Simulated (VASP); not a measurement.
# Ge2Sb2Te5: convergence with the precision settings and SCF threshold, part 3 of 3

Aim: find what the precision settings and SCF threshold change for Ge2Sb2Te5, and what they cost. The series runs use PBEsol. The start is a computed cell from the Materials Project.

VASP 6.6.1; PBEsol; plane waves and PAW (Ge_d, Sb, Te).

Still holding for the runs below: Spin-orbit coupling is off here; with elements this heavy it splits and shifts levels by tenths of an eV or more.

So far. Step 9 (Precision settings: LASPH on): Against PREC = Accurate, on which this run builds, the energy moves by -0.17 meV an atom and the pressure by +0.02 GPa, after 26 cycles in 26 s. Step 11 (SCF threshold: EDIFF = 0.01): The series starts at -4.1671 eV an atom and -1.87 GPa, after 10 cycles in 10 s.

## Step 12: SCF threshold: EDIFF = 0.001

Input file INCAR:

```
SYSTEM = Ge2Sb2Te5
PREC = Accurate
ENCUT = 410
EDIFF = 0.001
NELM = 100
ISMEAR = -1
SIGMA = 0.05
LREAL = .FALSE.
ALGO = Normal
GGA = PS
NBANDS = 43
LORBIT = 11
LWAVE = .FALSE.
LCHARG = .FALSE.
KPAR = 8
ISIF = 2
```

Input file POSCAR:

```
Ge2Sb2Te5
1.0
    4.2940644248      0.0000000000      0.0000000000
   -2.1470322124      3.7187688774      0.0000000000
    0.0000000000      0.0000000000     17.1013460000
Ge Sb Te
2 2 5
Direct
    0.3333333300      0.6666666700      0.8971050000
    0.6666666700      0.3333333300      0.1028950000
    0.0000000000      0.0000000000      0.6799320000
    0.0000000000      0.0000000000      0.3200680000
    0.0000000000      0.0000000000      0.0000000000
    0.6666666700      0.3333333300      0.7984580000
    0.3333333300      0.6666666700      0.2015420000
    0.3333333300      0.6666666700      0.5801080000
    0.6666666700      0.3333333300      0.4198920000
```

Input file KPOINTS:

```
Automatic mesh
0
Gamma
7 7 2
0 0 0
```

Potentials, in the order of the species: Ge_d, Sb and Te (PBE family, release 64).

Launch:

```bash
mpirun -np 8 vasp_std
```

The program printed:

```text
[... set-up lines as in an earlier step ...]
 entering main loop
       N       E                     dE             d eps       ncg     rms          rms(c)
[... 9 cycles as in an earlier step ...]
DAV:  10    -0.375051846579E+02   -0.45168E-03   -0.82515E-03  1617   0.338E-01
   1 F= -.37505185E+02 E0= -.37504480E+02  d E =-.140921E-02
```

Elapsed: 10 s, on 8 MPI ranks of Intel Xeon 6975P-C (Granite Rapids), shared host; peak memory 3.1 GiB.

From OUTCAR (step 12):

```text
  Total       -3.3454651     -3.3454651     -3.3029013      0.0000000      0.0000000      0.0000000
  in kB      -19.6276834    -19.6276834    -19.3779637      0.0000000      0.0000000      0.0000000
  external PRESSURE =     -19.5444435 kB  Pullay stress =       0.0000000 kB

 POSITION                                       TOTAL-FORCE (eV/Angst)
 -----------------------------------------------------------------------------------
     -0.00000      2.47918     15.34170         0.000000     -0.000000      0.094087
      2.14703      1.23959      1.75964        -0.000000      0.000000     -0.094087
      0.00000      0.00000     11.62775        -0.000000      0.000000      0.080483
      0.00000      0.00000      5.47359        -0.000000     -0.000000     -0.080483
      0.00000      0.00000      0.00000        -0.000000      0.000000      0.000000
      2.14703      1.23959     13.65471         0.000000      0.000000      0.038075
     -0.00000      2.47918      3.44664        -0.000000     -0.000000     -0.038075
     -0.00000      2.47918      9.92063         0.000000      0.000000      0.099910
      2.14703      1.23959      7.18072        -0.000000     -0.000000     -0.099910
 -----------------------------------------------------------------------------------
    total drift:                                0.000000      0.000000      0.000000

  FREE ENERGIE OF THE ION-ELECTRON SYSTEM (eV)
  ---------------------------------------------------
  free  energy   TOTEN  =       -37.5051846579 eV

  energy  without entropy=      -37.5037754469  energy(sigma->0) =      -37.50448005

[... 2 parts as in an earlier step ...]

[... 1 further part left out ...]
[key lines of the parts left out:]
E-fermi :   6.1716
```

Against the run before the energy moves by -0.02 meV an atom and the pressure by -0.09 GPa, after 10 cycles in 10 s.

## Step 13: SCF threshold: EDIFF = 1E-04

INCAR, as its differences from that of step 12:

```diff
@@ -3,3 +3,3 @@
 ENCUT = 410
-EDIFF = 0.001
+EDIFF = 1E-04
 NELM = 100
```

POSCAR is that of step 12.

KPOINTS is that of step 12.

Launch:

```bash
mpirun -np 8 vasp_std
```

The program printed:

```text
[... set-up lines as in an earlier step ...]
 entering main loop
       N       E                     dE             d eps       ncg     rms          rms(c)
[... 9 cycles as in an earlier step ...]
DAV:  10    -0.375051854337E+02   -0.45245E-03   -0.82593E-03  1649   0.338E-01    0.549E-01
DAV:  11    -0.375048501472E+02    0.33529E-03   -0.33597E-04  1408   0.102E-01    0.501E-01
DAV:  12    -0.375044810352E+02    0.36911E-03   -0.20733E-03  1606   0.150E-01    0.423E-01
DAV:  13    -0.375044061567E+02    0.74878E-04   -0.44097E-04  1329   0.729E-02
   1 F= -.37504406E+02 E0= -.37503735E+02  d E =-.134150E-02
```

Run time: 13 s. Hardware: 8 MPI ranks; peak memory 3.1 GiB.

Parts of OUTCAR (step 13):

```text
  Total       -4.0271340     -4.0271340     -4.0253205     -0.0000000      0.0000000      0.0000000
  in kB      -23.6270026    -23.6270026    -23.6163626     -0.0000000      0.0000000      0.0000000
  external PRESSURE =     -23.6234559 kB  Pullay stress =       0.0000000 kB

 POSITION                                       TOTAL-FORCE (eV/Angst)
 -----------------------------------------------------------------------------------
     -0.00000      2.47918     15.34170         0.000000      0.000000      0.083147
      2.14703      1.23959      1.75964        -0.000000      0.000000     -0.083147
      0.00000      0.00000     11.62775         0.000000     -0.000000      0.080145
      0.00000      0.00000      5.47359         0.000000      0.000000     -0.080145
      0.00000      0.00000      0.00000         0.000000      0.000000      0.000000
      2.14703      1.23959     13.65471         0.000000     -0.000000      0.039634
     -0.00000      2.47918      3.44664        -0.000000      0.000000     -0.039634
     -0.00000      2.47918      9.92063         0.000000     -0.000000      0.101115
      2.14703      1.23959      7.18072         0.000000      0.000000     -0.101115
 -----------------------------------------------------------------------------------
    total drift:                                0.000000      0.000000      0.000000

  FREE ENERGIE OF THE ION-ELECTRON SYSTEM (eV)
  ---------------------------------------------------
  free  energy   TOTEN  =       -37.5044061567 eV

  energy  without entropy=      -37.5030646607  energy(sigma->0) =      -37.50373541

[... 2 parts as in an earlier step ...]

[... 1 further part left out ...]
[key lines of the parts left out:]
E-fermi :   6.1758
```

Against the run before the energy moves by +0.08 meV an atom and the pressure by -0.41 GPa, after 13 cycles in 13 s.

## Step 14: SCF threshold: EDIFF = 1E-05

INCAR, as its differences from that of step 13:

```diff
@@ -3,3 +3,3 @@
 ENCUT = 410
-EDIFF = 1E-04
+EDIFF = 1E-05
 NELM = 100
```

POSCAR is that of step 13.

KPOINTS is that of step 13.

Launch:

```bash
mpirun -np 8 vasp_std
```

The program printed:

```text
[... set-up lines as in an earlier step ...]
 entering main loop
       N       E                     dE             d eps       ncg     rms          rms(c)
[... 10 cycles as in an earlier step ...]
DAV:  11    -0.375048519473E+02    0.33579E-03   -0.34716E-04  1680   0.101E-01    0.502E-01
DAV:  12    -0.375044974198E+02    0.35453E-03   -0.18534E-03  1654   0.141E-01    0.428E-01
DAV:  13    -0.375044083131E+02    0.89107E-04   -0.45738E-04  1493   0.716E-02    0.390E-01
DAV:  14    -0.375044076714E+02    0.64168E-06   -0.42611E-05  1358   0.247E-02
   1 F= -.37504408E+02 E0= -.37503737E+02  d E =-.134135E-02
```

Run time: 14 s. Hardware: 8 MPI ranks; peak memory 3.2 GiB; 1.8 min of CPU time.

From OUTCAR (step 14):

```text
  Total       -4.0580408     -4.0580408     -4.0535810     -0.0000000      0.0000000     -0.0000000
  in kB      -23.8083309    -23.8083309    -23.7821660     -0.0000000      0.0000000     -0.0000000
  external PRESSURE =     -23.7996092 kB  Pullay stress =       0.0000000 kB

 POSITION                                       TOTAL-FORCE (eV/Angst)
 -----------------------------------------------------------------------------------
     -0.00000      2.47918     15.34170         0.000000     -0.000000      0.083571
      2.14703      1.23959      1.75964        -0.000000      0.000000     -0.083571
      0.00000      0.00000     11.62775         0.000000     -0.000000      0.080000
      0.00000      0.00000      5.47359         0.000000      0.000000     -0.080000
      0.00000      0.00000      0.00000         0.000000      0.000000      0.000000
      2.14703      1.23959     13.65471        -0.000000      0.000000      0.038746
     -0.00000      2.47918      3.44664        -0.000000     -0.000000     -0.038746
     -0.00000      2.47918      9.92063        -0.000000      0.000000      0.102597
      2.14703      1.23959      7.18072         0.000000     -0.000000     -0.102597
 -----------------------------------------------------------------------------------
    total drift:                                0.000000      0.000000      0.000000

  FREE ENERGIE OF THE ION-ELECTRON SYSTEM (eV)
  ---------------------------------------------------
  free  energy   TOTEN  =       -37.5044076714 eV

  energy  without entropy=      -37.5030663167  energy(sigma->0) =      -37.50373699

[... 2 parts as in an earlier step ...]

[... 1 further part left out ...]
[key lines of the parts left out:]
E-fermi :   6.1758
```

Against the run before the energy stays within 0.01 meV an atom; the pressure moves by -0.02 GPa, after 14 cycles in 14 s.

## Step 15: SCF threshold: EDIFF = 1E-06

INCAR, as its differences from that of step 14:

```diff
@@ -3,3 +3,3 @@
 ENCUT = 410
-EDIFF = 1E-05
+EDIFF = 1E-06
 NELM = 100
```

POSCAR is that of step 14.

KPOINTS is that of step 14.

Launch:

```bash
mpirun -np 8 vasp_std
```

The program printed:

```text
[... set-up lines as in an earlier step ...]
 entering main loop
       N       E                     dE             d eps       ncg     rms          rms(c)
[... 26 cycles as in an earlier step ...]
   1 F= -.37504181E+02 E0= -.37503509E+02  d E =-.134380E-02
```

Run time: 23 s. Hardware: 8 MPI ranks; peak memory 3.4 GiB; 2.9 min of CPU time.

Parts of OUTCAR (step 15):

```text
[... 6 parts as in an earlier step ...]

[... 1 further part left out ...]
[key lines of the parts left out:]
E-fermi :   6.1771
```

Against the run before the energy moves by +0.03 meV an atom and the pressure by +0.12 GPa, after 26 cycles in 23 s.

## Step 16: SCF threshold: EDIFF = 1E-08

INCAR, as its differences from that of step 15:

```diff
@@ -3,3 +3,3 @@
 ENCUT = 410
-EDIFF = 1E-06
+EDIFF = 1E-08
 NELM = 100
```

POSCAR is that of step 15.

KPOINTS is that of step 15.

Launch:

```bash
mpirun -np 8 vasp_std
```

The program printed:

```text
[... set-up lines as in an earlier step ...]
 entering main loop
       N       E                     dE             d eps       ncg     rms          rms(c)
[... 13 cycles as in an earlier step ...]
DAV:  14    -0.375044077194E+02    0.67436E-06   -0.42280E-05  1636   0.228E-02    0.373E-01
DAV:  15    -0.375044064284E+02    0.12910E-05   -0.12979E-06  1810   0.567E-03    0.371E-01
DAV:  16    -0.375043881440E+02    0.18284E-04   -0.23065E-05  1659   0.176E-02    0.324E-01
DAV:  17    -0.375045188147E+02   -0.13067E-03   -0.61004E-04  1610   0.828E-02    0.449E-01
[...]
DAV:  37    -0.375041800144E+02    0.25767E-07   -0.70607E-09   748   0.374E-04    0.107E-03
DAV:  38    -0.375041800308E+02   -0.16442E-07   -0.37662E-09   742   0.302E-04    0.535E-04
DAV:  39    -0.375041800285E+02    0.22656E-08   -0.10889E-09   742   0.185E-04
   1 F= -.37504180E+02 E0= -.37503509E+02  d E =-.134292E-02
```

Run time: 33 s. Hardware: 8 MPI ranks; peak memory 3.4 GiB.

From OUTCAR (step 16):

```text
  Total       -3.8345477     -3.8345477     -3.8445026      0.0000000     -0.0000000      0.0000000
  in kB      -22.4971080    -22.4971080    -22.5555127      0.0000000     -0.0000000      0.0000000
  external PRESSURE =     -22.5165763 kB  Pullay stress =       0.0000000 kB

 POSITION                                       TOTAL-FORCE (eV/Angst)
 -----------------------------------------------------------------------------------
     -0.00000      2.47918     15.34170        -0.000000      0.000000      0.087319
      2.14703      1.23959      1.75964        -0.000000     -0.000000     -0.087319
      0.00000      0.00000     11.62775         0.000000     -0.000000      0.083102
      0.00000      0.00000      5.47359         0.000000      0.000000     -0.083102
      0.00000      0.00000      0.00000         0.000000      0.000000     -0.000000
      2.14703      1.23959     13.65471         0.000000     -0.000000      0.038034
     -0.00000      2.47918      3.44664        -0.000000      0.000000     -0.038034
     -0.00000      2.47918      9.92063         0.000000      0.000000      0.100469
      2.14703      1.23959      7.18072         0.000000      0.000000     -0.100469
 -----------------------------------------------------------------------------------
    total drift:                                0.000000      0.000000      0.000000

  FREE ENERGIE OF THE ION-ELECTRON SYSTEM (eV)
  ---------------------------------------------------
  free  energy   TOTEN  =       -37.5041800285 eV

  energy  without entropy=      -37.5028371094  energy(sigma->0) =      -37.50350857

[... 2 parts as in an earlier step ...]

[... 1 further part left out ...]
[key lines of the parts left out:]
E-fermi :   6.1771
```

Against the run before the energy stays within 0.01 meV an atom; the pressure moves by +0.01 GPa, after 39 cycles in 33 s.

## Step 17: The SCF threshold series as a table

This step: convergence of PBEsol results with the threshold; plane waves and PAW (VASP 6.6.1).

No new run; the numbers come from the runs before.

Differences are taken from the run with EDIFF = 1E-08. Results of the series, by row:

| setting | status | energy less the reference (meV/atom) | pressure (GPa) | largest force difference (meV/Å) | gap (eV) | SCF cycles | wall time (s) |
| --- | --- | --- | --- | --- | --- | --- | --- |
| EDIFF = 0.01 | converged | -0.09107 | -1.866 | 11.37 | 0.2619 | 10 | 10.2 |
| EDIFF = 0.001 | converged | -0.1079 | -1.954 | 6.768 | 0.262 | 10 | 10.4 |
| EDIFF = 1E-04 | converged | -0.0252 | -2.362 | 4.172 | 0.2699 | 13 | 12.6 |
| EDIFF = 1E-05 | converged | -0.02538 | -2.38 | 3.748 | 0.27 | 14 | 14.2 |
| EDIFF = 1E-06 | converged | -5.22e-5 | -2.259 | 0.237 | 0.2698 | 26 | 23 |
| EDIFF = 1E-08 | converged | 0 | -2.252 | 0 | 0.2699 | 39 | 33 |

## Step 18: What came out

```json
{
  "spread of the pressure over the precision settings": "0.208 GPa",
  "spread of the energy over the precision settings": "1.48 meV/atom",
  "SCF threshold from which the energy stays within 10 meV/atom of the reference": "EDIFF = 0.01",
  "SCF threshold from which the energy stays within 1 meV/atom of the reference": "EDIFF = 0.01",
  "SCF threshold from which the pressure stays within 0.2 GPa of the reference": "EDIFF = 1E-04",
  "spread of the pressure over the SCF threshold": "0.514 GPa",
  "spread of the energy over the SCF threshold": "0.108 meV/atom"
}
```

**Reading.** Among the precision settings, PREC = Low moves the energy most against PREC = Accurate (-1.5 meV an atom), and PREC = Single the pressure (-0.13 GPa). The fastest converged run is PREC = Medium, at 7.4 s against 22 s; on a shared host such times are rough. LREAL = Auto is slower here: projection in real space pays only in large cells. From EDIFF = 0.01 on, the energy stays within 1 meV an atom of the reference, at 31 % of its time. The pressure holds within 0.2 GPa from EDIFF = 1E-04 on. The loosest stop saves 29 of 39 cycles and costs -0.1 meV an atom, +0.39 GPa, 11.4 meV/Å in forces.

[Lines on the potential files, build, host, timing and source positions are cut from VASP's logs without a mark.]

[Logs are printed without paths, hosts, clocks, repeated set-up lines and the standing remarks that a program may print on its own settings, such as how far it seeks lower states.]

[Hosts, paths, dates, database ids (printed as entryN), source tags and the programs' standing remarks are cut or masked in the printed files.]

[A measured line is paired with the nearest computed mode of its activity, which favours agreement.]

[In band tables of VASP the shares of atoms and orbitals are scaled to a sum of 1 inside the atoms' spheres.]
